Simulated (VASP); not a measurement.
A run of VASP 6.6.1 is set up as follows.

Contents of INCAR:

```
SYSTEM = Y2H2C
PREC = Accurate
ENCUT = 520
EDIFF = 1E-7
ISMEAR = -1
SIGMA = 0.15
LREAL = .FALSE.
LASPH = .TRUE.
NELM = 100
ALGO = Normal
ISIF = 2
LWAVE = .FALSE.
LCHARG = .FALSE.
GGA = PS
NBANDS = 22
```

KPOINTS

```
regular mesh
0
G
  11 11 6
  0 0 0
```

File POSCAR:

```
Y2H2C
1.0
    3.5459320000      0.0000000000      0.0000000000
   -1.7729660000      3.0708667400      0.0000000000
    0.0000000000      0.0000000000      5.9973000000
Y H C
2 2 1
Direct
    0.3333333333      0.6666666667      0.2265000000
    0.6666666667      0.3333333333      0.7735000000
    0.3333333333      0.6666666667      0.6070000000
    0.6666666667      0.3333333333      0.3930000000
    0.0000000000      0.0000000000      0.0000000000
```

Potentials or basis: VASP PAW PBE potentials, release 64 (Y_sv, H, C).

Run with:

```bash
$ cat potpaw_PBE.64/Y_sv/POTCAR potpaw_PBE.64/H/POTCAR potpaw_PBE.64/C/POTCAR > POTCAR
$ mpirun -np 1 vasp_std > vasp.out
```

Q: Estimate the largest force.

A: 0.122 eV/Å.

Q: Estimate the band gap on the k mesh.

A: None (metal or under the smearing width).

Q: Estimate the pressure.

A: 4.1 GPa.

Forces on the atoms (eV/Å):
```
Y    0.000  0.000  0.122
Y    0.000  0.000 -0.122
H    0.000  0.000  0.037
H    0.000  0.000 -0.037
C    0.000  0.000  0.000
```

Caveat: the PAW data sets were made with another functional, which shifts forces and pressure a little.

The PBEsol single point behind this (5 atoms in its input) took 2.1 min on one MPI rank of Intel Xeon Platinum 8259CL (Skylake/Cascade Lake). The host was shared with other jobs.
